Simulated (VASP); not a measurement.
# Re2C: pressure against volume, fitted and tested on a withheld row

System: Re2C, 4 Re and 2 C in the cell, space group P6_3/mmc. From the study “Re2C: structure and properties in VASP”.

Method: r2SCAN; plane waves and PAW (Re, C) (VASP 6.6.1). Settings shared by all rows: PAW datasets (Re, C), PAW release PBE 64, 9×9×3 k-mesh, ENCUT 520 eV, ISMEAR 0, SIGMA 0.05 eV. Spin-orbit coupling is left out, and with elements this heavy it would split and shift bands near the Fermi level. The k-sampling is coarse for a metal, so the Fermi level, pressures and the shape of the cell carry errors. No search among competing phases was made, and a listed structure need not be the one stable at ambient conditions. All values are for a static lattice at zero temperature.

Each row is one run; the cell is scaled evenly and the fractional positions agree within 0.0002.

Computed values, one withheld:

| volume (Å³/atom) | pressure (GPa) |
| --- | --- |
| 10.869 | ? |
| 11.1 | 19.37 |
| 11.332 | 9.18 |
| 11.563 | 0.05 |
| 11.794 | -8.17 |
| 12.025 | -15.51 |
| 12.257 | -22.08 |

**Question.** Choose a law, fit it, and give the withheld pressure (volume = 10.869 Å³/atom).

**Law.** The bulk modulus is B = −dP/d ln V, and it changes with volume, so the pressure is fitted as a parabola in u = ln(V/11.563). In symbols, P = c0 + c1 u + c2 u², with pressure in GPa.

**Fit.** Least squares on 6 rows gives c0 = 0.049876, c1 = -434.228 and c2 = 938.332.

| volume (Å³/atom) | u | computed | fit | computed − fit |
| --- | --- | --- | --- | --- |
| 11.1 | -0.040865 | 19.37 | 19.362 | 0.008 |
| 11.332 | -0.02018 | 9.18 | 9.195 | -0.015 |
| 11.563 | 0 | 0.05 | 0.050 | 0.000 |
| 11.794 | 0.019781 | -8.17 | -8.172 | 0.002 |
| 12.025 | 0.039177 | -15.51 | -15.522 | 0.012 |
| 12.257 | 0.058287 | -22.08 | -22.072 | -0.008 |

At V = 11.563, where u = 0, the slope gives B = −dP/d ln V = 434 GPa. The fit crosses zero pressure at u = 1.2e-4, V = 11.56 Å³/atom.

Shape and fractional positions are held, so this modulus can lie above that of a cell free to relax.

**Prediction.** At volume = 10.869 Å³/atom, u = -0.061896, so the law predicts 30.522 GPa. The computed value is 30.74 GPa, 0.218 above the prediction (0.7 % of it). The row lies beyond the fitted rows, so this is an extrapolation. The miss is 24 times the rms residual of the fit, 0.009.

Wall times in the study that this comes from, which may hold more runs than are used here (VASP, SCF, r2SCAN, Re2C, 6 atoms, k-mesh 9×9×3, cutoff 520 eV): 7 runs, 28 to 51 s each, on 4 MPI ranks of Intel Xeon 6975P-C (Granite Rapids), shared host.

[Hosts, paths, dates, database ids (printed as entryN), source tags and the programs' standing remarks are cut or masked in the printed files.]

[A measured line is paired with the nearest computed mode of its activity, which favours agreement.]

[In band tables of VASP the shares of atoms and orbitals are scaled to a sum of 1 inside the atoms' spheres.]
